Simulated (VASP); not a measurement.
# Lattice of YNiC2 across functionals and dispersion corrections, part 2 of 8

Aim: relax YNiC2 at several levels and hold each cell against experiment. The start is a computed cell from the Materials Project.

VASP 6.6.1, plane waves and PAW; the level of theory is named at each step.

Still holding for the runs below: The k-mesh is coarse for a metal. A U on the itinerant d states of such a compound is hard to justify; it moves the bands at the Fermi level.

So far. Step 2 (Magnetic order: ferromagnetic): The moments fall under 0.1 μB, and the mesh shows no gap.

## Step 3: Magnetic order: antiferromagnetic, q = (0, 0, 1/2)

This step: LDA, DFT+U (Ni d 4 eV), spin-polarised from an antiferromagnetic start; plane waves and PAW (Y_sv, Ni, C) (VASP 6.6.1).

System of this step: YNiC2. It takes space group Amm2 (No. 38, orthorhombic). The conventional cell has a = 3.611 Å, b = 4.486 Å, c = 5.982 Å, α = 90.00°, β = 90.00°, γ = 90.00°. Y has 8 C at 2.64 to 2.67 Å and 6 Ni at 2.95 Å nearest. Nearest to Ni lie 4 C at 1.93 to 1.98 Å and 6 Y at 2.95 Å. Nearest to C lie 1 C at 1.37 Å and 2 Ni at 1.93 to 1.98 Å and 4 Y at 2.64 to 2.67 Å. C has 1 C at 1.37 Å and 2 Ni at 1.93 to 1.98 Å and 4 Y at 2.64 to 2.67 Å nearest. Farther neighbours are not listed.

Next, a pattern with opposite moments, which needs a doubled cell; q is given in the reciprocal vectors of the primitive cell.

INCAR

```
SYSTEM = YNiC2
PREC = Accurate
ENCUT = 520
EDIFF = 1E-06
NELM = 100
ISMEAR = -1
SIGMA = 0.05
LREAL = .FALSE.
ALGO = Normal
GGA = CA
NBANDS = 41
ISPIN = 2
MAGMOM = 0 0 1 -1 0 0 0 0
LDAU = .TRUE.
LDAUTYPE = 2
LDAUL = -1 2 -1
LDAUU = 0 4 0
LDAUJ = 0 0 0
LDAUPRINT = 1
LASPH = .TRUE.
LMAXMIX = 4
LORBIT = 11
LWAVE = .FALSE.
LCHARG = .FALSE.
KPAR = 8
ISIF = 2
```

POSCAR

```
YNiC2
1.0
    3.6105177600      0.0000000000      0.0000000000
    0.0000000000      2.2427958100      2.9912346600
    0.0000000000     -4.4855916200      5.9824693200
Y Ni C
2 2 4
Direct
    0.0000000000      0.0031364700      0.0015682350
    0.0000000000      0.0031364700      0.5015682350
    0.5000000000      0.6134320900      0.3067160450
    0.5000000000      0.6134320900      0.8067160450
    0.5000000000      0.4558403800      0.0752955300
    0.5000000000      0.4558403800      0.5752955300
    0.5000000000      0.1505910600      0.2279201900
    0.5000000000      0.1505910600      0.7279201900
```

KPOINTS

```
Automatic mesh
0
Gamma
6 6 3
0 0 0
```

PAW data sets: Y_sv, Ni and C (PBE family, release 64).

Run with:

```sh
> mpirun -np 8 vasp_std
```

Log:

```text
[banner, memory and clock lines left out]
running    8 mpi-ranks, on    1 nodes
 distrk:  each k-point on    1 cores,    8 groups
 distr:  one band on    1 cores,    1 groups

 POSCAR found type information on POSCAR Y NiC
 POSCAR found :  3 types and       8 ions
 [... a notice as in an earlier step ...]

 [... a notice as in an earlier step ...]

 LDA part: xc-table for (Slater(with rela. corr.)+CA(PZ))
 , standard interpolation
|                                                                             |
|           W    W    AA    RRRRR   N    N  II  N    N   GGGG   !!!           |
|           W    W   A  A   R    R  NN   N  II  NN   N  G    G  !!!           |
|           W    W  A    A  R    R  N N  N  II  N N  N  G       !!!           |
|           W WW W  AAAAAA  RRRRR   N  N N  II  N  N N  G  GGG   !            |
|           WW  WW  A    A  R   R   N   NN  II  N   NN  G    G                |
|           W    W  A    A  R    R  N    N  II  N    N   GGGG   !!!           |
|                                                                             |
|     Your reciprocal lattice and k-lattice belong to different lattice       |
|     classes:                                                                |
|                                                                             |
|        The reciprocal lattice is simple monoclinic,                         |
|        whereas your k-lattice is base centered orthorhombic.                |
|                                                                             |
|     Results are often still useful ...                                      |
|                                                                             |

 POSCAR, INCAR and KPOINTS ok, starting setup
 FFT: planning ... GRIDC
 FFT: planning ... GRID_SOFT
 FFT: planning ... GRID
 WAVECAR not read
 entering main loop
       N       E                     dE             d eps       ncg     rms          rms(c)
DAV:   1     0.466026828821E+03    0.46603E+03   -0.26924E+04  6560   0.159E+03
DAV:   2    -0.164092626415E+02   -0.48244E+03   -0.45653E+03  6726   0.401E+02
DAV:   3    -0.723042536554E+02   -0.55895E+02   -0.53809E+02  8485   0.134E+02
DAV:   4    -0.760198341611E+02   -0.37156E+01   -0.36754E+01  9550   0.302E+01
DAV:   5    -0.762157441683E+02   -0.19591E+00   -0.19568E+00  9832   0.633E+00    0.502E+01
DAV:   6    -0.787131049800E+02   -0.24974E+01   -0.11297E+02  8559   0.136E+02    0.432E+01
DAV:   7    -0.659508524799E+02    0.12762E+02   -0.53940E+01  8941   0.114E+02    0.282E+01
DAV:   8    -0.671658073119E+02   -0.12150E+01   -0.12280E+01 10772   0.176E+01    0.223E+01
DAV:   9    -0.668409462495E+02    0.32486E+00   -0.88822E+00  8293   0.419E+01    0.109E+01
DAV:  10    -0.663385206144E+02    0.50243E+00   -0.18455E+00  7951   0.221E+01    0.391E+00
DAV:  11    -0.663353301171E+02    0.31905E-02   -0.16166E-01 10096   0.315E+00    0.237E+00
DAV:  12    -0.663397516944E+02   -0.44216E-02   -0.23041E-02  9354   0.129E+00    0.132E+00
DAV:  13    -0.663343318599E+02    0.54198E-02   -0.95235E-03  9856   0.142E+00    0.453E-01
DAV:  14    -0.663343863084E+02   -0.54448E-04   -0.16732E-03  8931   0.198E-01    0.279E-01
DAV:  15    -0.663343001861E+02    0.86122E-04   -0.15924E-04 10111   0.156E-01    0.148E-01
DAV:  16    -0.663342527156E+02    0.47471E-04   -0.19162E-04  8614   0.182E-01    0.229E-02
DAV:  17    -0.663342575921E+02   -0.48765E-05   -0.49944E-05  8040   0.373E-02    0.117E-02
DAV:  18    -0.663342582335E+02   -0.64134E-06   -0.26149E-06  5979   0.176E-02
   1 F= -.66334258E+02 E0= -.66323095E+02  d E =-.223274E-01  mag=     0.0000
```

The job ended after 57 s (8 MPI ranks of AMD EPYC 7R43, shared host; peak memory 2.9 GiB; 7.4 min of CPU time).

OUTCAR, selected parts (step 3):

```text
  LATTYP: Found a simple monoclinic cell.
 ALAT       =     3.7386652480
 B/A-ratio  =     0.9657237331
 C/A-ratio  =     1.9695086736
 COS(beta)  =    -0.2231430679

 Subroutine GETGRP returns: Found  2 space group operations
 (whereof  2 operations were pure point group operations)

The static configuration has the point symmetry C_1h.

 Found     40 irreducible k-points:

   k-points           NKPTS =     40   k-points in BZ     NKDIM =     40   number of bands    NBANDS=     41

   dimension x,y,z NGX =    28 NGY =   28 NGZ =   56
   dimension x,y,z NGXF=    56 NGYF=   56 NGZF=  112

   ENCUT  =  520.0 eV  38.22 Ry    6.18 a.u.   6.71  6.95 13.90*2*pi/ulx,y,z

   NELECT =      58.0000    total number of electrons

atom =   3  type =  2  l = 2

 onsite density matrix

spin component  1

  0.8797  0.0000 -0.0000  0.0000  0.0000
  0.0000  0.7642 -0.0000  0.0000 -0.0000
 -0.0000 -0.0000  0.8914  0.0000  0.0172
  0.0000  0.0000  0.0000  0.9282  0.0000
  0.0000 -0.0000  0.0172  0.0000  0.8863

spin component  2

  0.8797  0.0000 -0.0000  0.0000  0.0000
  0.0000  0.7642  0.0000  0.0000  0.0000
 -0.0000  0.0000  0.8914  0.0000  0.0172
  0.0000  0.0000  0.0000  0.9283  0.0000
  0.0000  0.0000  0.0172  0.0000  0.8863

 occupancies and eigenvectors

  o =  0.7642  v =  0.0000  0.0000  0.0000  0.0000  0.0000  0.0000 -1.0000  0.0000 -0.0000  0.0000      0.0000  0.0000  0.0000  0.0000  0.0000  0.0000  0.0000  0.0000  0.0000  0.0000
  o =  0.7642  v =  0.0000 -1.0000 -0.0000  0.0000 -0.0000  0.0000  0.0000  0.0000  0.0000  0.0000      0.0000  0.0000  0.0000  0.0000  0.0000  0.0000  0.0000  0.0000  0.0000  0.0000
  o =  0.8715  v =  0.0000  0.0000  0.0000  0.0000  0.0000 -0.0000  0.0000 -0.6525 -0.0000  0.7578      0.0000  0.0000  0.0000  0.0000  0.0000  0.0000  0.0000  0.0000  0.0000  0.0000
  o =  0.8715  v = -0.0000 -0.0000 -0.6525 -0.0000  0.7577  0.0000  0.0000  0.0000  0.0000  0.0000      0.0000  0.0000  0.0000  0.0000  0.0000  0.0000  0.0000  0.0000  0.0000  0.0000
  o =  0.8797  v =  1.0000  0.0000 -0.0000 -0.0000  0.0000  0.0000  0.0000  0.0000  0.0000  0.0000      0.0000  0.0000  0.0000  0.0000  0.0000  0.0000  0.0000  0.0000  0.0000  0.0000
  o =  0.8797  v =  0.0000  0.0000  0.0000  0.0000  0.0000  1.0000  0.0000 -0.0000 -0.0000  0.0000      0.0000  0.0000  0.0000  0.0000  0.0000  0.0000  0.0000  0.0000  0.0000  0.0000
  o =  0.9063  v =  0.0000  0.0000  0.0000  0.0000  0.0000  0.0000  0.0000  0.7578 -0.0000  0.6525      0.0000  0.0000  0.0000  0.0000  0.0000  0.0000  0.0000  0.0000  0.0000  0.0000
  o =  0.9063  v =  0.0000 -0.0000  0.7577 -0.0000  0.6525  0.0000  0.0000  0.0000  0.0000  0.0000      0.0000  0.0000  0.0000  0.0000  0.0000  0.0000  0.0000  0.0000  0.0000  0.0000
  o =  0.9282  v = -0.0000 -0.0000 -0.0000 -1.0000 -0.0000  0.0000  0.0000  0.0000  0.0000  0.0000      0.0000  0.0000  0.0000  0.0000  0.0000  0.0000  0.0000  0.0000  0.0000  0.0000
  o =  0.9283  v =  0.0000  0.0000  0.0000  0.0000  0.0000 -0.0000  0.0000 -0.0000 -1.0000 -0.0000      0.0000  0.0000  0.0000  0.0000  0.0000  0.0000  0.0000  0.0000  0.0000  0.0000

atom =   4  type =  2  l = 2

 onsite density matrix

spin component  1

spin component  2

 occupancies and eigenvectors

  o =  0.7642  v =  0.0000 -1.0000  0.0000 -0.0000  0.0000  0.0000  0.0000  0.0000  0.0000  0.0000      0.0000  0.0000  0.0000  0.0000  0.0000  0.0000  0.0000  0.0000  0.0000  0.0000
  o =  0.7642  v =  0.0000  0.0000  0.0000  0.0000  0.0000  0.0000 -1.0000 -0.0000  0.0000 -0.0000      0.0000  0.0000  0.0000  0.0000  0.0000  0.0000  0.0000  0.0000  0.0000  0.0000
  o =  0.8715  v = -0.0000  0.0000 -0.6525  0.0000  0.7578  0.0000  0.0000  0.0000  0.0000  0.0000      0.0000  0.0000  0.0000  0.0000  0.0000  0.0000  0.0000  0.0000  0.0000  0.0000
  o =  0.8715  v =  0.0000  0.0000  0.0000  0.0000  0.0000 -0.0000 -0.0000 -0.6525 -0.0000  0.7577      0.0000  0.0000  0.0000  0.0000  0.0000  0.0000  0.0000  0.0000  0.0000  0.0000
  o =  0.8797  v =  0.0000  0.0000  0.0000  0.0000  0.0000  1.0000  0.0000 -0.0000 -0.0000  0.0000      0.0000  0.0000  0.0000  0.0000  0.0000  0.0000  0.0000  0.0000  0.0000  0.0000
  o =  0.8797  v =  1.0000  0.0000 -0.0000 -0.0000  0.0000  0.0000  0.0000  0.0000  0.0000  0.0000      0.0000  0.0000  0.0000  0.0000  0.0000  0.0000  0.0000  0.0000  0.0000  0.0000
  o =  0.9063  v =  0.0000  0.0000  0.7578  0.0000  0.6525  0.0000  0.0000  0.0000  0.0000  0.0000      0.0000  0.0000  0.0000  0.0000  0.0000  0.0000  0.0000  0.0000  0.0000  0.0000
  o =  0.9063  v =  0.0000  0.0000  0.0000  0.0000  0.0000  0.0000 -0.0000  0.7577 -0.0000  0.6525      0.0000  0.0000  0.0000  0.0000  0.0000  0.0000  0.0000  0.0000  0.0000  0.0000
  o =  0.9282  v =  0.0000  0.0000  0.0000  0.0000  0.0000 -0.0000 -0.0000 -0.0000 -1.0000 -0.0000      0.0000  0.0000  0.0000  0.0000  0.0000  0.0000  0.0000  0.0000  0.0000  0.0000
  o =  0.9283  v = -0.0000  0.0000 -0.0000 -1.0000 -0.0000  0.0000  0.0000  0.0000  0.0000  0.0000      0.0000  0.0000  0.0000  0.0000  0.0000  0.0000  0.0000  0.0000  0.0000  0.0000

 E-fermi :   6.4490

 spin component 1
 k-point     1 :       0.0000    0.0000    0.0000
  band No.  band energies     occupation
    ...
     24       3.5169      1.00000
     25       4.0800      1.00000
     26       4.5247      1.00000
     27       4.7298      1.00000
     28       5.0062      1.00000
     29       6.6011      0.04559
     30       6.7815      0.00129
     31       6.9955      0.00002
     32       7.7679      0.00000
     33       8.4007      0.00000
    ...

 k-point     2 :       0.1667    0.0000    0.0000
  band No.  band energies     occupation
    ...
     25       3.9989      1.00000
     26       4.3131      1.00000
     27       4.8219      1.00000
     28       5.1338      1.00000
     29       6.2974      0.95397
     30       6.6715      0.01154
     31       7.2568      0.00000
     32       7.6620      0.00000
     33       7.8627      0.00000
     34       9.0281      0.00000
    ...

 k-point     3 :       0.3333    0.0000    0.0000
  band No.  band energies     occupation
    ...
     26       4.0659      1.00000
     27       4.8830      1.00000
     28       5.3977      1.00000
     29       5.6831      1.00000
     30       6.1364      0.99808
     31       6.7017      0.00635
     32       8.0665      0.00000
     33       8.3926      0.00000
     34       9.2736      0.00000
     35       9.4876      0.00000
    ...

 k-point     4 :       0.5000    0.0000    0.0000
  band No.  band energies     occupation
    ...
     26       4.2096      1.00000
     27       4.8921      1.00000
     28       5.2850      1.00000
     29       5.5360      1.00000
     30       5.6889      1.00000
     31       6.5353      0.15112
     32       8.3078      0.00000
     33       9.0007      0.00000
     34       9.2467      0.00000
     35      10.1752      0.00000
    ...

  Total       -5.4314384     -6.3907006     -7.1920839      0.0000000      0.0000636      0.0000000
  in kB      -89.8164210   -105.6791606   -118.9311528      0.0000000      0.0010513      0.0000000
  external PRESSURE =    -104.8089115 kB  Pullay stress =       0.0000000 kB

  energy-cutoff  :      520.00
  volume of cell :       96.89
      direct lattice vectors                 reciprocal lattice vectors
     3.610517760  0.000000000  0.000000000     0.276968586  0.000000000  0.000000000
     0.000000000  2.242795810  2.991234660     0.000000000  0.222936033  0.167155057
     0.000000000 -4.485591620  5.982469320     0.000000000 -0.111468016  0.083577528

 POSITION                                       TOTAL-FORCE (eV/Angst)
 -----------------------------------------------------------------------------------
      0.00000      0.00000      0.01876         0.000000     -0.000025     -0.003842
      0.00000     -2.24280      3.01000         0.000000     -0.000025     -0.003842
      1.80526      0.00000      3.66984         0.000000     -0.000006     -0.146932
      1.80526     -2.24280      6.66107         0.000000     -0.000006     -0.146932
      1.80526      0.68461      1.81398         0.000000     -0.121636      0.075385
      1.80526     -1.55818      4.80521         0.000000     -0.121636      0.075385
      1.80526     -0.68461      1.81398         0.000000      0.121668      0.075389
      1.80526     -2.92741      4.80521         0.000000      0.121668      0.075389
 -----------------------------------------------------------------------------------
    total drift:                                0.000000      0.000023      0.000755

  FREE ENERGIE OF THE ION-ELECTRON SYSTEM (eV)
  ---------------------------------------------------
  free  energy   TOTEN  =       -66.3342582335 eV

  energy  without entropy=      -66.3119308427  energy(sigma->0) =      -66.32309454

 total charge
# of ion       s       p       d       f       tot
--------------------------------------------------
    1        2.172   6.413   1.041   0.068   9.694
    2        2.172   6.413   1.041   0.068   9.694
    3        0.519   0.707   8.660   0.000   9.886
    4        0.519   0.707   8.660   0.000   9.886
    5        0.853   1.588   0.000   0.000   2.442
    6        0.853   1.588   0.000   0.000   2.442
    7        0.853   1.588   0.000   0.000   2.442
    8        0.853   1.588   0.000   0.000   2.442
--------------------------------------------------
tot          8.797  20.593  19.403   0.135  48.927

 magnetization (x)
# of ion       s       p       d       f       tot
--------------------------------------------------
    1        0.000   0.000   0.000   0.000   0.000
    2       -0.000  -0.000  -0.000  -0.000  -0.000
    3       -0.000  -0.000   0.000   0.000   0.000
    4        0.000   0.000  -0.000   0.000  -0.000
    5        0.000   0.000   0.000   0.000   0.000
    6       -0.000  -0.000   0.000   0.000  -0.000
    7       -0.000  -0.000   0.000   0.000  -0.000
    8        0.000   0.000   0.000   0.000   0.000
--------------------------------------------------
tot          0.000   0.000   0.000   0.000   0.000

[... 6 further parts left out ...]
```

At this level the cell is under a tension of 10.5 GPa, so at these settings it is away from equilibrium.

Numbers from this step:

| Quantity | Value |
| --- | --- |
| SCF cycles | 18 |
| electrons | 58 |
| bands | 41 |
| irreducible k-points | 40 |
| symmetry operations | 2 |
| free energy (TOTEN) | -66.3343 eV |
| energy at zero smearing | -66.3231 eV |
| pressure | -10.48 GPa |

The spin moment in the PAW sphere vanishes on all atoms.

Force by atom:

| atom | x (eV/Å) | y (eV/Å) | z (eV/Å) | size |
| --- | --- | --- | --- | --- |
| Y1 | 0.000 | 0.000 | -0.004 | 0.004 |
| Y2 | 0.000 | 0.000 | -0.004 | 0.004 |
| Ni3 | 0.000 | 0.000 | -0.147 | 0.147 |
| Ni4 | 0.000 | 0.000 | -0.147 | 0.147 |
| C5 | 0.000 | -0.122 | 0.075 | 0.143 |
| C6 | 0.000 | -0.122 | 0.075 | 0.143 |
| C7 | 0.000 | 0.122 | 0.075 | 0.143 |
| C8 | 0.000 | 0.122 | 0.075 | 0.143 |

The energy lies -0.0 meV an atom from the first pattern, a difference of sampling, since both runs hold the same state. The moments fall under 0.1 μB, and the mesh shows no gap.

[end of part 2 of 8]

[Lines on the potential files, build, host, timing and source positions are cut from VASP's logs without a mark.]

[Logs are printed without paths, hosts, clocks, repeated set-up lines and the standing remarks that a program may print on its own settings, such as how far it seeks lower states.]

[Hosts, paths, dates, database ids (printed as entryN), source tags and the programs' standing remarks are cut or masked in the printed files.]

[A measured line is paired with the nearest computed mode of its activity, which favours agreement.]

[In band tables of VASP the shares of atoms and orbitals are scaled to a sum of 1 inside the atoms' spheres.]
